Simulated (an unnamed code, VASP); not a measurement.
## Be15C8 (V_Be): VASP beside the unnamed code

One calculation is typed for both programs; each brings its own data sets. How far apart do they land? The cell is taken from a series of runs on this material, whose earlier steps may have relaxed, scaled, displaced or heated it; both programs get it as it stands.

Main program and level: unnamed code; plane waves, with VASP 6.6.1 beside it; PBE0.

In doubt: a hybrid run on one k-point, which bears on gaps, levels and energies.

## (1) Starting point

The cell holds 23 atoms: 15 Be and 8 C. Cell: a = 6.121 Å, b = 6.121 Å, c = 6.121 Å, α = 60.0°, β = 60.0°, γ = 60.0°. It derives from Be2C (Be2C (Fm-3m)). Nearest the centre at fractional (0.378, 0.381, 0.395): Be3 at 1.52 Å, Be13 at 1.66 Å, Be7 at 1.75 Å, C21 at 1.89 Å, Be9 at 1.95 Å, C23 at 1.96 Å, C19 at 1.97 Å, Be5 at 2.12 Å. The cell carries charge −1.

Structure file:

```
Be C
1.0
     0.00000    4.32839    4.32839
     4.32839    0.00000    4.32839
     4.32839    4.32839    0.00000
Be C
15 8
Direct
  0.16890 0.16268 0.06668
  0.46539 0.37018 0.82164
  0.19574 0.21498 0.60365
  0.42559 0.88417 0.34803
  0.13537 0.52933 0.16510
  0.31999 0.84950 0.83529
  0.17039 0.63111 0.54416
  0.84654 0.32762 0.43618
  0.57373 0.18257 0.14621
  0.87128 0.39954 0.87200
  0.60935 0.04579 0.67843
  0.89517 0.88955 0.33026
  0.58788 0.55269 0.18217
  0.84108 0.81505 0.90866
  0.63894 0.64888 0.60537
  0.04506 0.06823 0.95411
  0.93991 0.92345 0.57451
  0.92096 0.46870 0.10329
  0.98476 0.51985 0.49250
  0.50513 0.05097 0.00986
  0.50916 0.00527 0.48506
  0.48347 0.52843 0.97076
  0.48526 0.55158 0.50756
```

## (2) the unnamed code: single point, PBE0

The unnamed code runs on its default PAW (the set named soft_2) files.

With cell and atoms fixed, the geometry can't cause a difference; cores, projectors, grids and the points listed under the comparison can.

Contents of input.yaml:

```yaml
crystal:
  checkpoint: "../qm1_M1.relax.run"
  host: checkpoint
total_charge: -1
basis:
  ecutwfc: 420
  xc_grid: 2
hamiltonian:
  xc: pbe0
kpoints:
  mp_grid: { grid: [1, 1, 1] }
magnetization:
  spin_polarized: true
  initial_magnetization: 1
  spin_locking: { lock_magnetization: hard }
scf:
  occupations: { method: fixed }
  max_iter: 100
output:
  forces: true
  charged_corrections:
    epsilon: 6.91
    static_epsilon: 13.71
    defect_position: [0.377571, 0.38129, 0.395434]
  eigenvalues: true
  eigenstates: { localisation: true }
  populations: true
  efg: {}
  write_density: true
  write_potential: true
  volumetric_format: npy
checkpoint:
  read: "../qm1_M1.relax.run"
  write: "../qm1_M1.hyb.run"
  compress: false
  write_wavefunctions: false
  write_every: 100000
```

Started as:

```bash
dft run input.yaml --threads 4 --pin off --max-ram 9420MiB --backend cpu --events-out ev --progress --plain --runs-dir out
```

Numbers of over 12 decimals in the logs are rounded to 6 here.

What it wrote:

```text
Warning: checkpoint.read: hamiltonian.xc differs: saved pbe, current pbe0; the SCF iterates under this deck's functional from the saved state
crystal.checkpoint: the structure is that of <dir>, a `relax` run, at its step 28: its result, under pbe at a charge of -1 e; 23 atoms read, 0 with a starting moment; this deck's functional is pbe0; crystal.structure_sha256 for this input is
Engine: dft, aarch64-unknown-linux-gnu
Pseudopotentials: kind: paw
Pseudopotential: Be, paw, valence charge 2, recommended cutoff 420 eV (normal), Be.paw
Pseudopotential: C, paw, valence charge 4, recommended cutoff 420 eV (normal), C.paw
Functional definition: PBE0
  parameter a = 0.25
  parameter kappa = 0.804
  parameter beta = 0.066725
  exchange = (1 - a)*pbe_x(kappa = kappa, mu = beta*pi^2/3) + a*exact_x
  correlation = pbe_c(beta = beta)
davidson cushion auto → on  (no smearing: the cushion is to keep the highest requested band from converging to the state above it; pin scf.eigensolver.cushion to override)
Crystal: 23 atoms, lattice volume = 162.185 Å³
Basis set: ecut = 420 eV, 3143 PW (Γ), exchange–correlation on 90×90×90 points (8 copies of the dense FFT grid, shifted against one another)
Bands: 55, of which v1, the nominal top of the filled ones, is band 32 counted from 1 (31 counted from 0)
Symmetry: 1 space group operations
Space group: P1 (ITA 1), of the structure as read, at distance tolerance 5.5e-5 Å
Magnetic group: BNS 1.1 (UNI 1), of the structure as read, at distance tolerance 5.5e-5 Å
k-points: 1
Non-local potential: Be, projectors of the file, l = 0: 2, l = 1: 2, l = 2: 1
Non-local potential: C, projectors of the file, l = 0: 2, l = 1: 2, l = 2: 1
PAW form: soft (Blöchl's): semilocal exchange-correlation on the pseudo side does not see the compensation charge
PAW frozen core: Be, regenerated for the run's functional, and the local potential with it (the file was generated under x = pbe(κ = 0.804, μ = 0.219515), c = pbe(β = 0.066725))
PAW frozen core: C, regenerated for the run's functional, and the local potential with it (the file was generated under x = pbe(κ = 0.804, μ = 0.219515), c = pbe(β = 0.066725))
PAW one-centre angular grid: Be, 110 points (default); XC on 64 Gauss nodes
PAW one-centre angular grid: C, 110 points (default); XC on 64 Gauss nodes
Initial density: read from a saved state, or passed on in memory by an earlier SCF of this step, an earlier step, the calling program or the single point that the run made first
Starting moments: Σ|m| = 1 μB on 23 of 23 sites; this step starts from the density that it was given
Initial wavefunctions: pseudopotential atomic-orbital guess
Functional: x = pbe(κ = 0.804, μ = 0.219515), c = pbe(β = 0.066725), warm-up for x = 0.75 pbe(κ = 0.804, μ = 0.219515) + 0.25 exact, c = pbe(β = 0.066725)
iter 1 solved again at ethr=3.12e-7 eV; its pass at ethr=1.00e-1 eV (dr2=1.97e-4 eV) is discarded
SCF iter   1: F=—  HF=-3377.212983 eV  |F-HF|=—  |Δ(HF+E_count)|=         —  Δρ=7.89e-5 (↑7.89e-5 ↓7.51e-5)  dr2=2.63e-5  dr2_m=4.00e-8  M=1.000 μB ∫|m|=1.116 μB  β_m=0.30  ethr=3.12e-7  ⟨swp⟩=8.0  Hψ=1049  notcnv=0
preconditioner: auto → none  [insulator: Δε(μ)=0.785 eV  Ē_g=11.510 eV  n_scr=26 (ndim 8)  ℏωp=23.1 eV  f_vac=0.000]
SCF iter   2: F=-3377.212971 eV  HF=-3377.212976 eV  |F-HF|=4.94e-6  |Δ(HF+E_count)|=   6.53e-6  Δρ=4.96e-5 (↑4.96e-5 ↓4.74e-5)  dr2=9.77e-6  dr2_m=1.34e-8  M=1.000 μB ∫|m|=1.116 μB  ethr=4.18e-8  ⟨swp⟩=2.0  Hψ=242  notcnv=0
SCF 1 stopped early in 2 iterations: F = -3377.212971 eV  dr2 = 9.77e-6
  greatest PAW one-centre occupation: 0.645 electrons in one spin orbital (limit 2), on the C atom at site 4 (counted from 0), in its partial waves of l = 0
Initial density: handed on by an earlier stage of this run
Initial wavefunctions: those handed on with the density
Functional: x = 0.75 pbe(κ = 0.804, μ = 0.219515) + 0.25 exact, c = pbe(β = 0.066725)
Exchange kernel: α = 0.2500, full range, Wigner–Seitz truncation, v(0) = 1030.9851 eV·Å³, q-mesh 1×1×1, nearest image of the exchange supercell L = 6.12 Å, pair-density grid 24×24×24, without the augmentation charges, whose exchange is taken in its separable form (sized by the pseudopotential files, 36×36×36 at the most)
Frozen-core exchange: fock
SCF iter   1: F=—  HF=-3380.756289 eV  |F-HF|=—  |Δ(HF+E_count)|=         —  Δρ=2.85e-3 (↑2.68e-3 ↓2.85e-3)  dr2=3.35e-2  dr2_m=8.22e-4  M=1.000 μB ∫|m|=1.159 μB  β_m=0.30  ethr=1.55e-7  ⟨swp⟩=8.0  Hψ=681  notcnv=0
preconditioner: auto → none  [insulator: Δε(μ)=2.353 eV  Ē_g=14.088 eV  n_scr=26 (ndim 8)  ℏωp=23.1 eV  f_vac=0.000]
SCF iter   2: F=—  HF=-3380.782293 eV  |F-HF|=—  |Δ(HF+E_count)|=   2.60e-2  Δρ=2.36e-3 (↑2.18e-3 ↓2.36e-3)  dr2=1.80e-2  dr2_m=1.25e-3  M=1.000 μB ∫|m|=1.171 μB  β_m=0.51  ethr=1.55e-7  ⟨swp⟩=5.0  Hψ=467  notcnv=0
[...]
E_paw        = -1707.511435  (= ΣΔE_a)
  E_vpaw       = -73.363846  (= ΣTr[D̂ρ^β])
  E_aug_tail   = 0.000061  (compensation charges beyond the density's cutoff)
  E_ewald      = -1782.736897
  E_core_change = -0.266887  (= ΣΔE_core)
  E_smearing   = -0.000000  (= −TS)
  E_closure    = -0.000000  (closes the sum)
  E_deformation_potential = -18.775171  (in the stress; not in F)
  Σ components = -3380.780611   (vs F -3380.780611, Δ=0.00e0)
--- Forces (eV/Å), atoms counted from 1 ---
  atom   1  Be    -0.10772889     0.03648376    -0.11126060
[...]
atom   3  Be V_zz =    +1.437905   η = 0.6385   by run symmetry: allowed
            electrostatic potential = -244.746259 V   contact ρ = 238.103037 e/Å³   contact ρ_s (e/Å³): all electrons -0.006675, valence -0.001918
  atom   4  Be V_zz =    +1.005062   η = 0.8366   by run symmetry: allowed
            electrostatic potential = -244.013338 V   contact ρ = 237.873381 e/Å³   contact ρ_s (e/Å³): all electrons -0.008203, valence +0.007698
  atom   5  C  V_zz =    +2.995321   η = 0.5453   by run symmetry: allowed
            electrostatic potential = -417.059565 V   contact ρ = 864.639073 e/Å³   contact ρ_s (e/Å³): all electrons +0.109991, valence +0.176031
  atom   6  Be V_zz =    +1.301969   η = 0.5801   by run symmetry: allowed
            electrostatic potential = -244.187969 V   contact ρ = 237.861175 e/Å³   contact ρ_s (e/Å³): all electrons +0.002127, valence -0.001674
  atom   7  Be V_zz =    +1.107569   η = 0.4729   by run symmetry: allowed
            electrostatic potential = -243.259292 V   contact ρ = 237.716145 e/Å³   contact ρ_s (e/Å³): all electrons -0.017786, valence -0.015038
  atom   8  C  V_zz =    -0.966958   η = 0.8230   by run symmetry: allowed
            electrostatic potential = -416.690860 V   contact ρ = 863.377873 e/Å³   contact ρ_s (e/Å³): all electrons +0.198099, valence +0.368814
  atom   9  Be V_zz =    -1.416693   η = 0.8740   by run symmetry: allowed
            electrostatic potential = -244.474035 V   contact ρ = 238.230808 e/Å³   contact ρ_s (e/Å³): all electrons -0.004902, valence -0.003149
  atom  10  Be V_zz =    +1.333321   η = 0.5638   by run symmetry: allowed
            electrostatic potential = -244.516928 V   contact ρ = 238.153701 e/Å³   contact ρ_s (e/Å³): all electrons -0.020036, valence -0.008494
  atom  11  C  V_zz =    +2.256117   η = 0.4039   by run symmetry: allowed
            electrostatic potential = -416.548424 V   contact ρ = 863.701445 e/Å³   contact ρ_s (e/Å³): all electrons +0.124105, valence +0.168912
  atom  12  Be V_zz =    -0.689980   η = 0.4305   by run symmetry: allowed
            electrostatic potential = -243.393027 V   contact ρ = 237.552647 e/Å³   contact ρ_s (e/Å³): all electrons -0.038728, valence -0.030511
  atom  13  Be V_zz =    +1.139336   η = 0.1857   by run symmetry: allowed
            electrostatic potential = -244.098499 V   contact ρ = 237.701204 e/Å³   contact ρ_s (e/Å³): all electrons +0.002106, valence +0.000310
  atom  14  C  V_zz =    -1.156584   η = 0.7819   by run symmetry: allowed
            electrostatic potential = -417.179606 V   contact ρ = 863.205225 e/Å³   contact ρ_s (e/Å³): all electrons +0.031144, valence +0.080404
  atom  15  Be V_zz =    +0.674087   η = 0.9242   by run symmetry: allowed
            electrostatic potential = -243.710984 V   contact ρ = 237.594320 e/Å³   contact ρ_s (e/Å³): all electrons -0.039916, valence -0.038250
  atom  16  Be V_zz =    +1.124268   η = 0.2782   by run symmetry: allowed
            electrostatic potential = -244.165115 V   contact ρ = 237.800398 e/Å³   contact ρ_s (e/Å³): all electrons -0.003593, valence -0.002582
  atom  17  C  V_zz =    +1.688782   η = 0.5859   by run symmetry: allowed
            electrostatic potential = -416.782257 V   contact ρ = 862.781799 e/Å³   contact ρ_s (e/Å³): all electrons +0.149075, valence +0.192923
  atom  18  Be V_zz =    +0.344752   η = 0.5382   by run symmetry: allowed
            electrostatic potential = -243.417809 V   contact ρ = 237.578059 e/Å³   contact ρ_s (e/Å³): all electrons +0.002236, valence +0.000960
  atom  19  Be V_zz =    +1.399049   η = 0.3635   by run symmetry: allowed
            electrostatic potential = -243.517131 V   contact ρ = 237.764243 e/Å³   contact ρ_s (e/Å³): all electrons -0.027538, valence -0.020009
  atom  20  C  V_zz =    +1.911608   η = 0.3450   by run symmetry: allowed
            electrostatic potential = -416.915636 V   contact ρ = 863.303636 e/Å³   contact ρ_s (e/Å³): all electrons +0.021584, valence +0.067863
  atom  21  Be V_zz =    +1.025884   η = 0.8189   by run symmetry: allowed
            electrostatic potential = -244.086436 V   contact ρ = 237.859685 e/Å³   contact ρ_s (e/Å³): all electrons -0.027158, valence -0.027816
  atom  22  Be V_zz =    -0.338578   η = 0.4715   by run symmetry: allowed
            electrostatic potential = -244.706152 V   contact ρ = 237.522459 e/Å³   contact ρ_s (e/Å³): all electrons -0.025632, valence -0.027509
  atom  23  C  V_zz =    -2.180555   η = 0.9144   by run symmetry: allowed
            electrostatic potential = -417.239951 V   contact ρ = 864.071159 e/Å³   contact ρ_s (e/Å³): all electrons +0.078329, valence +0.216370
--- Charged-cell corrections in eV (Makov–Payne, q = -1.000 e, ε = 6.910 of the electrons, 13.710 with the ions) ---
  F (periodic)     = -3380.780611  (uncorrected; the corrections below are reported, never added to it)
  E_corr1          = +0.551840  (monopole, q²α_M/2εL)
  F Makov-Payne    = n/a  (the rows are of the electrons' constant alone; dft place-levels tells what screens the charge)
  no potential alignment in this run, which stands beside a crystal: run the host's input off dft write-host-input, and read the two finished runs by dft place-levels (neither reads a slab, a wire or a sheet, whose cell leaves a vacuum)
--- Band table (eV) ---
  k-point 0 ↑: bands = [... 28 lower, 6.6691, 6.9746, 7.2058, 7.5967, 10.8560, 11.5685, 12.3442, 14.0081, ... 19 higher]
  k-point 0 ↓: bands = [... 28 lower, 6.8126, 7.1893, 7.3100, 9.6741, 10.9496, 11.6179, 12.4724, 14.0481, ... 19 higher]
--- Löwdin populations: 23 sites ---
  site symbol       q [e]    m [muB]
     0     Be      0.5429    -0.0044
     1      C      6.2683     0.0871
     2     Be      0.5368    -0.0012
     3     Be      0.5123     0.0013
     4      C      6.2092     0.1005
     5     Be      0.5141    -0.0029
     6     Be      0.5531    -0.0031
     7      C      6.2549     0.2707
     8     Be      0.5406    -0.0032
     9     Be      0.5402    -0.0019
    10      C      6.2569     0.0749
    11     Be      0.5723    -0.0002
    12     Be      0.5199    -0.0029
    13      C      6.3495     0.0750
    14     Be      0.5078    -0.0044
    15     Be      0.5180    -0.0026
    16      C      6.3474     0.0676
    17     Be      0.5623    -0.0019
    18     Be      0.5148    -0.0016
    19      C      6.3396     0.0625
    20     Be      0.5453    -0.0040
    21     Be      0.4920    -0.0029
    22      C      6.2928     0.2095
  spilling = 0.074745 (of n_electrons = 63.000000)
```

Wall time 11 s (4 threads of Arm Neoverse V1, shared host); peak memory 0.53 GiB.

In the SCF lines HF is the Harris–Foulkes energy and dr2 the Hartree energy of the density residual, in eV; the loop may stop once dr2 is under the threshold and the program's other checks hold. Hψ counts applications of the Hamiltonian.

(Continued in part 2 of 2.)

[Lines on the potential files, build, host, timing and source positions are cut from VASP's logs without a mark.]

[Logs are printed without paths, hosts, clocks, repeated set-up lines and the standing remarks that a program may print on its own settings, such as how far it seeks lower states.]

[Hosts, paths, dates, database ids (printed as entryN), source tags and the programs' standing remarks are cut or masked in the printed files.]

[VASP runs that did not converge can be left out without a line of their own.]
